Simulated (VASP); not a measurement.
# TlCl (Fm-3m): band edges, masses and strain, part 5 of 8

Aim: the gap of TlCl, the masses at its band edges and their response to strain. The start is a computed cell from the Materials Project.

VASP 6.6.1, plane waves and PAW; the level of theory is named at each step.

So far, least gap on mesh and path (eV): step 3 (bands on a dense mesh, LDA) 2.14; step 5 (bands with spin-orbit coupling, LDA, spin-orbit coupling) 1.99.

**7. Dielectric tensor, Born charges and zone-centre modes (continued)**

Level of this step: LDA; plane waves and PAW (Tl_d, Cl) (VASP).

Transverse limit, no LO-TO splitting. The modes at Γ (shares of kinetic energy by element, %):

| mode | frequency (cm⁻¹) | symmetry | IR | Tl % | Cl % |
| --- | --- | --- | --- | --- | --- |
| 1 | -1.4 | acoustic | 9.7e-5 | 83 | 17 |
| 2 | -1.4 | acoustic | 9.7e-5 | 83 | 17 |
| 3 | -1.4 | acoustic | 9.7e-5 | 83 | 17 |
| 4 | 47.8 | T1u | 0.11 | 17 | 83 |
| 5 | 47.8 | T1u | 0.11 | 17 | 83 |
| 6 | 47.8 | T1u | 0.11 | 17 | 83 |

Displacements in mode 4 (47.8 cm⁻¹), the largest set to 1:
```
Tl1  0.00  0.00 -0.19
Cl2  0.00  0.00  1.00
```

**8. Bands on the mesh of the strain series**

The unstrained gap is taken on the mesh of the strained cells, so that mesh errors cancel.

Contents of INCAR:

```
SYSTEM = TlCl
PREC = Accurate
ENCUT = 400
EDIFF = 1E-06
NELM = 100
ISMEAR = 0
SIGMA = 0.02
LREAL = .FALSE.
ALGO = Normal
GGA = CA
NBANDS = 22
LORBIT = 11
LWAVE = .FALSE.
LCHARG = .FALSE.
KPAR = 4
ISIF = 2
```

Contents of POSCAR:

```
TlCl
1.0
    0.0000000000      3.2195510000      3.2195510000
    3.2195510000      0.0000000000      3.2195510000
    3.2195510000      3.2195510000      0.0000000000
Tl Cl
1 1
Direct
    0.0000000000      0.0000000000      0.0000000000
    0.5000000000      0.5000000000      0.5000000000
```

Contents of KPOINTS:

```
Automatic mesh
0
Gamma
8 8 8
0 0 0
```

Contents of KPOINTS_OPT:

```
Line mode
16
Line-mode
Reciprocal
  0.00000000   0.00000000   0.00000000 GAMMA
  0.50000000   0.00000000   0.50000000 X

  0.50000000   0.00000000   0.50000000 X
  0.50000000   0.25000000   0.75000000 W

  0.50000000   0.25000000   0.75000000 W
  0.37500000   0.37500000   0.75000000 K

  0.37500000   0.37500000   0.75000000 K
  0.00000000   0.00000000   0.00000000 GAMMA

  0.00000000   0.00000000   0.00000000 GAMMA
  0.50000000   0.50000000   0.50000000 L

  0.50000000   0.50000000   0.50000000 L
  0.62500000   0.25000000   0.62500000 U

  0.62500000   0.25000000   0.62500000 U
  0.50000000   0.25000000   0.75000000 W

  0.50000000   0.25000000   0.75000000 W
  0.50000000   0.50000000   0.50000000 L

  0.50000000   0.50000000   0.50000000 L
  0.37500000   0.37500000   0.75000000 K

  0.62500000   0.25000000   0.62500000 U
  0.50000000   0.00000000   0.50000000 X
```

The projector-augmented-wave data sets are Tl_d and Cl (LDA family, release 64).

Command:

```
$ mpirun -np 4 vasp_std
```

The program printed:

```text
[... set-up lines as in an earlier step ...]
 entering main loop
       N       E                     dE             d eps       ncg     rms          rms(c)
DAV:   1     0.882118466666E+02    0.88212E+02   -0.80613E+03  1316   0.630E+02
DAV:   2    -0.370777239615E+01   -0.91920E+02   -0.88915E+02  1524   0.177E+02
DAV:   3    -0.721410674627E+01   -0.35063E+01   -0.34912E+01  1566   0.295E+01
DAV:   4    -0.724213041792E+01   -0.28024E-01   -0.28021E-01  1494   0.307E+00
DAV:   5    -0.724255696305E+01   -0.42655E-03   -0.42654E-03  1598   0.368E-01    0.326E+00
DAV:   6    -0.691712714965E+01    0.32543E+00   -0.52555E-01  1440   0.306E+00    0.197E+00
DAV:   7    -0.689827797947E+01    0.18849E-01   -0.96319E-02  1510   0.107E+00    0.122E+00
DAV:   8    -0.689549258246E+01    0.27854E-02   -0.21868E-02  1480   0.715E-01    0.442E-01
DAV:   9    -0.689433120211E+01    0.11614E-02   -0.18539E-03  1474   0.179E-01    0.218E-01
DAV:  10    -0.689426566102E+01    0.65541E-04   -0.60932E-04  1494   0.977E-02    0.148E-02
DAV:  11    -0.689426624095E+01   -0.57993E-06   -0.33633E-05  1568   0.228E-02    0.261E-02
DAV:  12    -0.689426609697E+01    0.14399E-06   -0.21762E-06  1460   0.672E-03
   1 F= -.68942661E+01 E0= -.68942661E+01  d E =-.124766E-28
 Start KPOINTS_OPT (optional k-point list driver)
k-point batch [1-29\160]
       N       E                     dE             ncg
DAV:   1    -0.821201021940E+03   -0.12994E+05     1332
DAV:   2    -0.335090805809E+04   -0.25297E+04     1554
DAV:   3    -0.344730927624E+04   -0.96401E+02     1588
DAV:   4    -0.344809869525E+04   -0.78942E+00     1452
DAV:   5    -0.344811078606E+04   -0.12091E-01     1614
DAV:   6    -0.344811103425E+04   -0.24819E-03     1532
DAV:   7    -0.344811104035E+04   -0.61032E-05     1646
DAV:   8    -0.344811104049E+04   -0.13808E-06     1040
[...]
k-point batch [146-160\160]
       N       E                     dE             ncg
DAV:   1     0.714600605709E+04   -0.91353E+04      692
DAV:   2     0.581502215688E+04   -0.13310E+04      796
DAV:   3     0.576631142354E+04   -0.48711E+02      830
DAV:   4     0.576593004065E+04   -0.38138E+00      726
DAV:   5     0.576592422543E+04   -0.58152E-02      926
DAV:   6     0.576592412074E+04   -0.10469E-03      780
DAV:   7     0.576592411800E+04   -0.27421E-05      928
DAV:   8     0.576592411793E+04   -0.65782E-07      492
```

Elapsed: 22 s, on 4 MPI ranks of Intel Xeon 6975P-C (Granite Rapids), shared host; peak memory 0.7 GiB; 80 s of CPU time.

Parts of OUTCAR (step 8):

```text
   k-points           NKPTS =     29   k-points in BZ     NKDIM =     29   number of bands    NBANDS=     22

   NELECT =      20.0000    total number of electrons

 E-fermi :   1.4899

 k-point     1 :       0.0000    0.0000    0.0000
  band No.  band energies     occupation
    ...
      6      -8.4119      2.00000
      7      -2.8004      2.00000
      8      -0.4933      2.00000
      9      -0.4933      2.00000
     10      -0.4933      2.00000
     11       8.0752      0.00000
     12       8.0752      0.00000
     13       8.0752      0.00000
     14      10.0625      0.00000
     15      10.0625      0.00000
    ...

  Total       -1.0716690     -1.0716690     -1.0716690      0.0000000      0.0000000      0.0000000
  in kB      -25.7249962    -25.7249962    -25.7249962      0.0000000      0.0000000      0.0000000
  external PRESSURE =     -25.7249962 kB  Pullay stress =       0.0000000 kB

 POSITION                                       TOTAL-FORCE (eV/Angst)
 -----------------------------------------------------------------------------------
      0.00000      0.00000      0.00000         0.000000      0.000000     -0.000000
      3.21955      3.21955      3.21955        -0.000000     -0.000000      0.000000
 -----------------------------------------------------------------------------------
    total drift:                                0.000000      0.000000      0.000000

  FREE ENERGIE OF THE ION-ELECTRON SYSTEM (eV)
  ---------------------------------------------------
  free  energy   TOTEN  =        -6.8942660970 eV

  energy  without entropy=       -6.8942660970  energy(sigma->0) =       -6.89426610

[... 8 parts as in an earlier step ...]

[... 8 further parts left out ...]
```

Numbers from this step:

* SCF cycles: 12
* bands: 22
* irreducible k-points: 29
* free energy (TOTEN): -6.894 eV
* Fermi energy: 1.490 eV
* pressure: -2.572 GPa
* least gap on mesh and path: 2.143 eV
* least direct gap on mesh and path: 2.143 eV

Electronic bands along the path, in eV, zero at the valence-band top; v1 is the highest filled band, c1 the lowest empty one:

| point | v4 | v3 | v2 | v1 | c1 | c2 | c3 | c4 |
| --- | --- | --- | --- | --- | --- | --- | --- | --- |
| Γ | -4.14 | -1.83 | -1.83 | -1.83 | 6.74 | 6.74 | 6.74 | 8.72 |
| 0.53 of the way | -4.50 | -2.08 | -2.08 | -1.15 | 3.78 | 6.00 | 6.00 | 6.87 |
| X | -3.63 | -3.12 | -2.31 | -2.31 | 4.80 | 6.05 | 6.05 | 6.21 |
| 0.47 of the way | -3.98 | -3.02 | -2.42 | -1.66 | 4.79 | 5.18 | 5.26 | 7.50 |
| W | -4.24 | -2.72 | -2.72 | -0.93 | 4.19 | 4.84 | 4.84 | 9.58 |
| 0.53 of the way | -4.29 | -2.85 | -2.36 | -1.13 | 4.17 | 4.78 | 5.14 | 8.46 |
| K | -4.32 | -2.89 | -2.07 | -1.37 | 4.16 | 4.77 | 5.40 | 7.96 |
| 0.47 of the way | -4.76 | -2.19 | -1.64 | -0.59 | 3.29 | 4.95 | 5.21 | 9.50 |
| Γ | -4.14 | -1.83 | -1.83 | -1.83 | 6.74 | 6.74 | 6.74 | 8.72 |
| 0.47 of the way | -4.66 | -1.76 | -1.76 | -1.05 | 4.13 | 5.52 | 5.52 | 8.36 |
| L | -5.11 | -1.66 | -1.66 | 0.00 | 2.14 | 4.58 | 4.58 | 9.07 |
| 0.47 of the way | -4.90 | -2.14 | -1.79 | -0.51 | 2.81 | 4.73 | 4.83 | 9.27 |
| U | -4.32 | -2.89 | -2.07 | -1.37 | 4.16 | 4.77 | 5.40 | 7.96 |
| 0.53 of the way | -4.28 | -2.84 | -2.42 | -1.08 | 4.18 | 4.79 | 5.08 | 8.59 |
| W | -4.24 | -2.72 | -2.72 | -0.93 | 4.19 | 4.84 | 4.84 | 9.58 |
| 0.53 of the way | -4.83 | -2.20 | -1.93 | -0.58 | 2.98 | 4.76 | 4.87 | 9.52 |
| L | -5.11 | -1.66 | -1.66 | 0.00 | 2.14 | 4.58 | 4.58 | 9.07 |
| 0.47 of the way | -4.90 | -2.14 | -1.79 | -0.51 | 2.81 | 4.73 | 4.83 | 9.27 |
| K | -4.32 | -2.89 | -2.07 | -1.37 | 4.16 | 4.77 | 5.40 | 7.96 |
| jump to U | -4.32 | -2.89 | -2.07 | -1.37 | 4.16 | 4.77 | 5.40 | 7.96 |
| 0.47 of the way | -3.92 | -3.05 | -2.23 | -1.95 | 4.79 | 5.11 | 5.82 | 7.04 |
| X | -3.63 | -3.12 | -2.31 | -2.31 | 4.80 | 6.05 | 6.05 | 6.21 |

Of the projections kept (Tl, Cl), the largest for each band there; the rest of the weight can lie on other orbitals:

| point | v4 | v3 | v2 | v1 | c1 | c2 | c3 | c4 |
| --- | --- | --- | --- | --- | --- | --- | --- | --- |
| Γ | Tl 0.88 | Cl 0.98 | Cl 0.98 | Cl 0.98 | Tl 0.91 | Tl 0.91 | Tl 0.91 | Tl 1.00 |
| X | Tl 0.99 | Cl 0.89 | Cl 0.94 | Cl 0.94 | Cl 0.60 | Tl 0.69 | Tl 0.69 | Tl 1.00 |
| W | Tl 0.82 | Cl 0.91 | Cl 0.91 | Cl 0.74 | Tl 0.92 | Cl 0.52 | Cl 0.52 | Tl 0.92 |
| K | Tl 0.79 | Cl 0.90 | Cl 0.95 | Cl 0.66 | Tl 0.64 | Cl 0.56 | Tl 0.78 | Tl 0.92 |
| Γ | Tl 0.88 | Cl 0.98 | Cl 0.98 | Cl 0.98 | Tl 0.91 | Tl 0.91 | Tl 0.91 | Tl 1.00 |
| L | Tl 0.73 | Cl 0.96 | Cl 0.96 | Cl 0.63 | Tl 0.81 | Tl 1.00 | Tl 1.00 | Tl 0.54 |

The electronic bands as a text plot (rows in eV, shown from -5.1 to 8.1 only):

```
    7.9 | ++            +                      +             +
    7.3 |   +      +                                          +
    6.8 |+   ++   +              +++                           +
    6.2 | ++++++++              +  ++                           +
    5.7 | +       +           +++   ++         +              +++
    5.1 |  +       ++++++++++++       ++    +++ ++++++     +++ +
    4.6 |       +++++++++++ +  +     +  ++++++++++  +++++++++++++
    4.0 |   ++++     +++++    +       +       ++++++         +
    3.4 |                 +  +               +      +       +
    2.9 |                  ++          +    +        +     +
    2.3 |                               ++++          +++++
    1.8 |
    1.2 |
    0.7 |
    0.1 |                                **             **
   -0.4 |                  ***         **  **        ***  **
   -1.0 |   **       *** **   **     **      ** *****       *
   -1.5 |***  *    **   *  ******* **********  *      *****  **
   -2.1 |**********     ***  ********      ******   ***   *******
   -2.6 |       *  **********                ********       **
   -3.2 |        ****                                         ***
   -3.7 |       ****                                           **
   -4.3 |*******    ******     *******        ******         **
   -4.8 |                 *****       ********      *********
         Γ       X    W  K        Γ      L     U  W     L   K|U X
```

On this path the gap is direct, 2.14 eV, with the valence top at L and the conduction bottom at L.

**9. Strained cell, atoms relaxed, strain hydrostatic -0.5 %**

Strain can move atoms inside the cell where symmetry leaves them free, so a relaxation comes before the gap is read.

INCAR: that of step 8 with these lines changed.

```diff
@@ -10,3 +10,3 @@
 GGA = CA
-NBANDS = 22
+NBANDS = 16
 LORBIT = 11
@@ -15,2 +15,5 @@
 KPAR = 4
+IBRION = 2
+NSW = 30
 ISIF = 2
+EDIFFG = -0.003
```

Contents of POSCAR:

```
TlCl
1.0
    0.0000000000      3.2034532450      3.2034532450
    3.2034532450      0.0000000000      3.2034532450
    3.2034532450      3.2034532450      0.0000000000
Tl Cl
1 1
Direct
    0.0000000000      0.0000000000      0.0000000000
    0.5000000000      0.5000000000      0.5000000000
```

KPOINTS is that of step 8.

Command:

```
$ mpirun -np 4 vasp_std
```

The program printed:

```text
[... set-up lines as in an earlier step ...]
 entering main loop
       N       E                     dE             d eps       ncg     rms          rms(c)
DAV:   1     0.812743871738E+02    0.81274E+02   -0.84895E+03   968   0.865E+02
DAV:   2    -0.418485017855E+01   -0.85459E+02   -0.83808E+02  1184   0.202E+02
DAV:   3    -0.722363264766E+01   -0.30388E+01   -0.30349E+01  1128   0.357E+01
DAV:   4    -0.724557103825E+01   -0.21938E-01   -0.21937E-01  1280   0.355E+00
DAV:   5    -0.724591949126E+01   -0.34845E-03   -0.34845E-03  1176   0.405E-01    0.336E+00
DAV:   6    -0.693077396477E+01    0.31515E+00   -0.73213E-01  1104   0.417E+00    0.212E+00
DAV:   7    -0.691230755376E+01    0.18466E-01   -0.10574E-01  1136   0.142E+00    0.117E+00
DAV:   8    -0.690939072849E+01    0.29168E-02   -0.16220E-02  1112   0.837E-01    0.226E-01
DAV:   9    -0.690887253029E+01    0.51820E-03   -0.26658E-03  1144   0.252E-01    0.866E-02
DAV:  10    -0.690897964408E+01   -0.10711E-03   -0.26603E-04  1176   0.853E-02    0.243E-02
DAV:  11    -0.690896086255E+01    0.18782E-04   -0.13924E-04  1088   0.536E-02    0.113E-02
DAV:  12    -0.690896078024E+01    0.82304E-07   -0.92949E-06  1160   0.180E-02
   1 F= -.69089608E+01 E0= -.69089608E+01  d E =-.690896E+01
 curvature:   0.00 expect dE= 0.000E+00 dE for cont linesearch  0.000E+00
 trial: gam= 0.00000 g(F)=  0.214E-60 g(S)=  0.000E+00 ort = 0.000E+00 (trialstep = 0.100E+01)
 search vector abs. value=  0.100E-09
 reached required accuracy - stopping structural energy minimisation
```

Run time: 5.6 s. Hardware: 4 MPI ranks; peak memory 0.59 GiB.

From OUTCAR (step 9):

```text
   ENCUT  =  400.0 eV  29.40 Ry    5.42 a.u.   7.39  7.39  7.39*2*pi/ulx,y,z

   NELECT =      20.0000    total number of electrons

 E-fermi :   1.6465

 k-point     1 :       0.0000    0.0000    0.0000
  band No.  band energies     occupation
    ...
      6      -8.2827      2.00000
      7      -2.6761      2.00000
      8      -0.4129      2.00000
      9      -0.4129      2.00000
     10      -0.4129      2.00000
     11       8.2668      0.00000
     12       8.2668      0.00000
     13       8.2668      0.00000
     14      10.1920      0.00000
     15      10.1920      0.00000
    ...

  Total       -0.9536678     -0.9536678     -0.9536678     -0.0000000     -0.0000000      0.0000000
  in kB      -23.2392719    -23.2392719    -23.2392719     -0.0000000     -0.0000000      0.0000000
  external PRESSURE =     -23.2392719 kB  Pullay stress =       0.0000000 kB

 POSITION                                       TOTAL-FORCE (eV/Angst)
 -----------------------------------------------------------------------------------
      0.00000      0.00000      0.00000         0.000000      0.000000     -0.000000
      3.20345      3.20345      3.20345        -0.000000     -0.000000      0.000000
 -----------------------------------------------------------------------------------
    total drift:                                0.000000      0.000000      0.000000

  FREE ENERGIE OF THE ION-ELECTRON SYSTEM (eV)
  ---------------------------------------------------
  free  energy   TOTEN  =        -6.9089607802 eV

  energy  without entropy=       -6.9089607802  energy(sigma->0) =       -6.90896078

[... 5 parts as in an earlier step ...]

[... 12 further parts left out ...]
```

CONTCAR:

```
TlCl
   1.00000000000000
     0.0000000000000000    3.2034532449999999    3.2034532449999999
     3.2034532449999999    0.0000000000000000    3.2034532449999999
     3.2034532449999999    3.2034532449999999    0.0000000000000000
  Tl              Cl
     1     1
Direct
     0.0000000000000000    0.0000000000000000    0.0000000000000000
     0.5000000000000000    0.5000000000000000    0.5000000000000000
```

The forces vanish from the start, and no atom moves.

Numbers from this step:

| Property | Result |
| --- | --- |
| bands | 16 |
| free energy (TOTEN) | -6.909 eV |
| Fermi energy | 1.647 eV |
| pressure | -2.324 GPa |
| gap on the k-mesh | 2.091 eV |
| least direct gap on the k-mesh | 2.091 eV |

[end of part 5 of 8]

[Lines on the potential files, build, host, timing and source positions are cut from VASP's logs without a mark.]

[Logs are printed without paths, hosts, clocks, repeated set-up lines and the standing remarks that a program may print on its own settings, such as how far it seeks lower states.]

[Hosts, paths, dates, database ids (printed as entryN), source tags and the programs' standing remarks are cut or masked in the printed files.]

[In band tables of VASP the shares of atoms and orbitals are scaled to a sum of 1 inside the atoms' spheres.]

[Gaps and slopes under strain along one axis are those of the sampled path and mesh points; where strain splits equal valleys, another of them can be the edge.]
